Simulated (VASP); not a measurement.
# MnCl2 (Scacchite) (R-3m) in VASP: equation of state, part 2 of 2

VASP 6.6.1.

## Step 4: Equation of state, PBE, collinear spin, ferromagnetic start, 22.38 Å³/atom (volume scaled by 0.98)

Contents of INCAR:

```
PREC     = Accurate       # precision mode
ENCUT    = 520            # plane-wave cutoff, eV
EDIFF    = 1E-7           # SCF threshold, eV
ISMEAR   = -1             # smearing method
SIGMA    = 0.05           # smearing width, eV
LREAL    = F              # projectors in reciprocal space
LASPH    = T              # aspherical terms in the spheres
NELM     = 100            # most SCF steps
ALGO     = Normal         # electronic algorithm
ISIF     = 2              # what is computed and relaxed
LWAVE    = F              # write WAVECAR
LCHARG   = F              # write CHGCAR
ISPIN    = 2              # spin polarisation
MAGMOM   = 4 0 0          # initial moments
LORBIT   = 11             # projections on sites
LMAXMIX  = 4              # l up to which the mixer works
GGA      = PE             # functional
NBANDS   = 24             # bands
```

Contents of KPOINTS:

```
Automatic mesh
0
Gamma
  9 9 9
```

Contents of POSCAR:

```
MnCl2
1.0
    1.8306304998      1.0569150118      5.7842493816
   -1.8306304998      1.0569150118      5.7842493816
    0.0000000000     -2.1138300236      5.7842493816
Mn Cl
1 2
Direct
    0.0000000000      0.0000000000      0.0000000000
    0.7500000000      0.7500000000      0.7500000000
    0.2500000000      0.2500000000      0.2500000000
```

Potentials or basis: VASP PAW PBE potentials, release 64 (Mn_pv, Cl).

The run is started by

```bash
$ cat potpaw_PBE.64/Mn_pv/POTCAR potpaw_PBE.64/Cl/POTCAR > POTCAR
$ mpirun -np 1 vasp_std > vasp.out
```

OUTCAR:

```text
PREC = Accurate
   ENCUT = 520
   EDIFF = 1E-7
   ISMEAR = -1
   LREAL = F
   LASPH = T
   NELM = 100
   ISIF = 2
   ISPIN = 2
   LORBIT = 11
   GGA = PE

 Found     85 irreducible k-points:

 Following reciprocal coordinates:
            Coordinates               Weight
  0.000000  0.000000  0.000000      1.000000
  0.111111 -0.000000 -0.000000      6.000000
  0.222222 -0.000000 -0.000000      6.000000
  0.333333 -0.000000 -0.000000      6.000000
  0.444444 -0.000000 -0.000000      6.000000
  0.111111  0.111111 -0.000000      6.000000
   k-points           NKPTS =     85   k-points in BZ     NKDIM =     85   number of bands    NBANDS=     24
   number of dos      NEDOS =    301   number of ions     NIONS =      3
   total plane-waves  NPLWV = 110592
   dimension x,y,z NGX =    48 NGY =   48 NGZ =   48
   dimension x,y,z NGXF=    96 NGYF=   96 NGZF=   96
   ions per type =               1   2
   NGX,Y,Z   is equivalent  to a cutoff of  12.96, 12.96, 12.96 a.u.
   NGXF,Y,Z  is equivalent  to a cutoff of  25.92, 25.92, 25.92 a.u.
 SYSTEM =  unknown system
   PREC   = accura    normal or accurate (medium, high low for compatibility)
   ISTART =      0    job   : 0-new  1-cont  2-samecut
   ICHARG =      2    charge: 1-file 2-atom 10-const
   ISPIN  =      2    spin polarized calculation?
   LNONCOLLINEAR =      F non collinear calculations
   LSORBIT =      F    spin-orbit coupling
   LASPH  =      T    aspherical Exc in radial PAW
   ENCUT  =  520.0 eV  38.22 Ry    6.18 a.u.  11.45 11.45 11.45*2*pi/ulx,y,z
   NELM   =    100;   NELMIN=  2; NELMDL= -5     # of ELM steps
   EDIFF  = 0.1E-06   stopping-criterion for ELM
   LREAL  =      F    real-space projection
   EDIFFG = 0.1E-05   stopping-criterion for IOM
   NSW    =      0    number of steps for IOM
   IBRION =     -1    ionic relax: 0-MD 1-quasi-New 2-CG
   NFREE  =      0    steps in history (QN), initial steepest desc. (CG)
   ISIF   =      2    stress and relaxation
   ISYM   =      2    0-nonsym 1-usesym 2-fastsym
   POTIM  = 0.5000    time-step for ionic-motion
   TEBEG  =    0.0;   TEEND  =   0.0 temperature during run
   PSTRESS=    0.0 pullay stress
   NELECT =      27.0000    total number of electrons
   NUPDOWN=      -1.0000    fix difference up-down
   EMIN   =  10.00;   EMAX   =-10.00  energy-range for DOS
   EFERMI =   0.00;   METHOD = LEGACY
   ISMEAR =    -1;   SIGMA  =   0.05  broadening in eV -4-tet -1-fermi 0-gaus
   EFERMI_NEDOS =   21; number of points for ismear=-14 and -15
   IALGO  =     38    algorithm
   IMIX   =      4    mixing-type and parameters
     AMIX     =   0.40;   BMIX     =  1.00
     AMIX_MAG =   1.60;   BMIX_MAG =  1.00
  volume/ion in A,a.u.               =      22.38       151.05
  Fermi-wavevector in a.u.,A,eV,Ry     =   1.208323  2.283400 19.865114  1.460045
  Thomas-Fermi vector in A             =   2.343934
   LORBIT       =     11    0 simple, 1 ext, 2 COOP (PROOUT), +10 PAW based schemes
   GGA     = PE    functional components
   LHFCALC =     F    Hartree Fock is set to
   AEXX    =    0.0000 exact exchange contribution
   IVDW    =     0    specifies the selected vdW correction
   LEPSILON=     F    determine dielectric tensor
   LRPA    =     F    only Hartree local field effects (RPA)
 spin polarized calculation
  energy-cutoff  :      520.00
  volume of cell :       67.15
 maximum number of plane-waves:      1821
 NGX is ok and might be reduce to    48
   NGX = 23   NGY = 23   NGZ = 23

 number of electron      26.9999997 magnetization       4.9999598

 Free energy of the ion-electron system (eV)
  ---------------------------------------------------
  ext. energy  EPLUGINS =         0.00000000
  ---------------------------------------------------
  free energy    TOTEN  =       -15.85663498 eV

  energy without entropy =      -15.85663497  energy(sigma->0) =      -15.85663498

 E-fermi :   3.4379     XC(G=0):  -9.0774

 val. band max:        2.5802016234   @ k =   0.4444   0.4444  -0.0000
 cond. band min:       4.2341778480   @ k =  -0.4444  -0.4444   0.1111
 fundamental gap:      1.6539762246
 Fermi energy:         3.4379174905

 spin component 1

 k-point     1 :       0.0000    0.0000    0.0000
  band No.  band energies     occupation
      1     -47.1164      1.00000
      2     -47.1124      1.00000
      3     -47.1124      1.00000
      4     -12.8707      1.00000
      5     -12.0695      1.00000
      6      -2.6953      1.00000
[... 16 lines left out ...]
     23      13.5295      0.00000
     24      14.0526      0.00000

 k-point     2 :       0.1111   -0.0000   -0.0000
  band No.  band energies     occupation
      1     -47.1163      1.00000
      2     -47.1132      1.00000
      3     -47.1126      1.00000
      4     -12.8030      1.00000
      5     -12.0559      1.00000
      6      -2.5750      1.00000
[... 16 lines left out ...]
     23      13.6733      0.00000
     24      14.1766      0.00000

 k-point     3 :       0.2222   -0.0000   -0.0000
  band No.  band energies     occupation
      1     -47.1161      1.00000
      2     -47.1151      1.00000
      3     -47.1131      1.00000
      4     -12.6206      1.00000
      5     -12.0250      1.00000
      6      -2.2624      1.00000
[... 16 lines left out ...]
     23      13.7199      0.00000
     24      14.1363      0.00000
[... 28 lines left out ...]
 k-point     5 :       0.4444   -0.0000   -0.0000
  band No.  band energies     occupation
      1     -47.1187      1.00000
      2     -47.1156      1.00000
      3     -47.1140      1.00000
      4     -12.1702      1.00000
      5     -12.0404      1.00000
      6      -2.4490      1.00000
[... 16 lines left out ...]
     23      13.4036      0.00000
     24      15.5531      0.00000

 k-point     6 :       0.1111    0.1111   -0.0000
  band No.  band energies     occupation
      1     -47.1163      1.00000
      2     -47.1132      1.00000
      3     -47.1126      1.00000
      4     -12.7974      1.00000
      5     -12.0632      1.00000
      6      -2.5556      1.00000
[... 16 lines left out ...]
     23      13.6442      0.00000
     24      14.1347      0.00000

 [... further k-points ...]

 spin component 2

 k-point     1 :       0.0000    0.0000    0.0000
  band No.  band energies     occupation
      1     -42.3149      1.00000
      2     -42.3149      1.00000
      3     -42.3102      1.00000
      4     -12.6922      1.00000
      5     -11.9204      1.00000
      6      -2.2261      1.00000
[... 16 lines left out ...]
     23      14.1571      0.00000
     24      14.6106      0.00000

 k-point     2 :       0.1111   -0.0000   -0.0000
  band No.  band energies     occupation
      1     -42.3160      1.00000
      2     -42.3152      1.00000
      3     -42.3101      1.00000
      4     -12.6269      1.00000
      5     -11.9056      1.00000
      6      -2.1123      1.00000
[... 16 lines left out ...]
     23      14.2421      0.00000
     24      14.6134      0.00000

 k-point     3 :       0.2222   -0.0000   -0.0000
  band No.  band energies     occupation
      1     -42.3187      1.00000
      2     -42.3158      1.00000
      3     -42.3097      1.00000
      4     -12.4507      1.00000
      5     -11.8718      1.00000
      6      -1.8076      1.00000
[... 16 lines left out ...]
     23      14.0114      0.00000
     24      14.5573      0.00000
[... 28 lines left out ...]
 k-point     5 :       0.4444   -0.0000   -0.0000
  band No.  band energies     occupation
      1     -42.3239      1.00000
      2     -42.3171      1.00000
      3     -42.3089      1.00000
      4     -12.0118      1.00000
      5     -11.8852      1.00000
      6      -1.9201      1.00000
[... 16 lines left out ...]
     23      13.6287      0.00000
     24      15.7744      0.00000

 k-point     6 :       0.1111    0.1111   -0.0000
  band No.  band energies     occupation
      1     -42.3160      1.00000
      2     -42.3152      1.00000
      3     -42.3101      1.00000
      4     -12.6213      1.00000
      5     -11.9127      1.00000
      6      -2.0927      1.00000
[... 16 lines left out ...]
     23      14.2193      0.00000
     24      14.6169      0.00000

 [... further k-points ...]

------------------------ aborting loop because EDIFF is reached ----------------------------------------

  FORCE on cell =-STRESS in cart. coord.  units (eV):
  Direction    XX          YY          ZZ          XY          YZ          ZX
  --------------------------------------------------------------------------------------
  -------------------------------------------------------------------------------------
  Total        0.2065938      0.2065938     -0.0737971     -0.0000000      0.0000000     -0.0000000
  in kB        4.9293404      4.9293404     -1.7608045     -0.0000000      0.0000000     -0.0000000
  external PRESSURE =       2.6992921 kB  Pullay stress =       0.0000000 kB

 VOLUME and BASIS-vectors are now :
 -----------------------------------------------------------------------------
  energy-cutoff  :      520.00
  volume of cell :       67.15
      direct lattice vectors                 reciprocal lattice vectors
     1.830630500  1.056915012  5.784249382     0.273129941  0.157691645  0.057627760
    -1.830630500  1.056915012  5.784249382    -0.273129941  0.157691645  0.057627760
     0.000000000 -2.113830024  5.784249382     0.000000000 -0.315383290  0.057627760

 POSITION                                       TOTAL-FORCE (eV/Angst)
 -----------------------------------------------------------------------------------
      0.00000      0.00000      0.00000        -0.000000      0.000000      0.000000
      0.00000      0.00000     13.01456         0.000000     -0.000000     -0.423656
      0.00000      0.00000      4.33819         0.000000     -0.000000      0.423656
 -----------------------------------------------------------------------------------
    total drift:                               -0.000000      0.000000      0.000000

  FREE ENERGIE OF THE ION-ELECTRON SYSTEM (eV)
  ---------------------------------------------------
  free  energy   TOTEN  =       -15.8566349807 eV

  energy  without entropy=      -15.8566349736  energy(sigma->0) =      -15.85663498

 total charge

# of ion       s       p       d       tot
------------------------------------------
    1        0.190   6.146   4.914  11.250
    2        1.601   3.524   0.000   5.126
    3        1.601   3.524   0.000   5.126
--------------------------------------------------
tot          3.393  13.194   4.914  21.501

 magnetization (x)

# of ion       s       p       d       tot
------------------------------------------
    1        0.031   0.023   4.410   4.463
    2        0.008   0.092   0.000   0.100
    3        0.008   0.092   0.000   0.100
--------------------------------------------------
tot          0.047   0.207   4.410   4.664
```

Run time: 9 min. Hardware: 1 thread of Intel Xeon Platinum 8488C (Sapphire Rapids), shared host; peak memory 0.52 GiB.

Results:

```yaml
Free_energy: -15.8566 eV
Pressure: 0.3 GPa
Largest_force: 0.424 eV/Å
Band_gap_on_the_k_mesh: 1.65 eV, indirect (least direct gap 1.66 eV)
Net_moment: 5.00 μB per cell
Site_moments: Mn +4.46; Cl +0.10 μB
Valence_electrons_inside_the_program's_atomic_spheres: Mn 11.25; Cl 5.13
```

Caveat: an odd mesh through Γ misses points on the zone boundary, where band edges often lie; the cell's inner coordinates are idealised or old, which leaves forces on the atoms; a cell with one magnetic atom can't hold antiferromagnetic order, which such compounds often take.

## Step 5: Equation of state, PBE, collinear spin, ferromagnetic start, 23.30 Å³/atom (volume scaled by 1.02)

Contents of INCAR:

```
PREC     = Accurate       # precision mode
ENCUT    = 520            # plane-wave cutoff, eV
EDIFF    = 1E-7           # SCF threshold, eV
ISMEAR   = -1             # smearing method
SIGMA    = 0.05           # smearing width, eV
LREAL    = False          # projectors in reciprocal space
LASPH    = True           # aspherical terms in the spheres
NELM     = 150            # most SCF steps
ALGO     = Normal         # electronic algorithm
ISIF     = 2              # what is computed and relaxed
LWAVE    = False          # write WAVECAR
LCHARG   = False          # write CHGCAR
ISPIN    = 2              # spin polarisation
MAGMOM   = 4 0 0          # initial moments
LORBIT   = 11             # projections on sites
LMAXMIX  = 4              # l up to which the mixer works
GGA      = PE             # functional
NBANDS   = 24             # bands
```

KPOINTS is that of step 4.

Contents of POSCAR:

```
MnCl2
1.0
    1.8552056537      1.0711034836      5.8618995786
   -1.8552056537      1.0711034836      5.8618995786
    0.0000000000     -2.1422069671      5.8618995786
Mn Cl
1 2
Direct
    0.0000000000      0.0000000000      0.0000000000
    0.7500000000      0.7500000000      0.7500000000
    0.2500000000      0.2500000000      0.2500000000
```

The run is started by

```bash
$ cat potpaw_PBE.64/Mn_pv/POTCAR potpaw_PBE.64/Cl/POTCAR > POTCAR
$ mpirun -np 1 vasp_std > vasp.out
```

Wall time 10 min (1 thread of Intel Xeon Platinum 8488C (Sapphire Rapids), shared host); peak memory 0.54 GiB.

Results (log left out):

| Quantity | Value |
| --- | --- |
| Free energy | -15.8458 eV |
| Pressure | -1.6 GPa |
| Largest force | 0.625 eV/Å |
| Band gap on the k mesh | 1.81 eV, indirect (least direct gap 1.82 eV) |
| Net moment | 5.00 μB per cell |
| Site moments | Mn +4.48; Cl +0.09 μB |
| Valence electrons inside the program's atomic spheres | Mn 11.22; Cl 5.12 |

Caveat: an odd mesh through Γ misses points on the zone boundary, where band edges often lie; the cell's inner coordinates are idealised or old, which leaves forces on the atoms; a cell with one magnetic atom can't hold antiferromagnetic order, which such compounds often take.

## Step 6: Equation of state, PBE, collinear spin, ferromagnetic start

Potentials or basis: VASP PAW PBE potentials, release 64 (Mn_pv, Cl).

This step only gathers the single runs of the series.

Results:

| Item | Value |
| --- | --- |
| Equilibrium volume | 22.53 Å³/atom |
| Bulk modulus at fixed shape and positions | 49 GPa |
| Pressure derivative of the bulk modulus | 4.4 (rough: it moves with the points fitted) |

Energy against volume, from the lowest point:
| volume (Å³/atom) | energy (meV/atom) |
| --- | --- |
| 21.469 | 8.30 |
| 21.926 | 2.49 |
| 22.383 | 0.00 |
| 22.840 | 0.47 |
| 23.297 | 3.60 |

Caveat: the cell was scaled at fixed shape and fractional positions, which overstates the stiffness of a crystal with free parameters, most of all of layers and chains; the cell's inner coordinates are idealised or old, which leaves forces on the atoms.
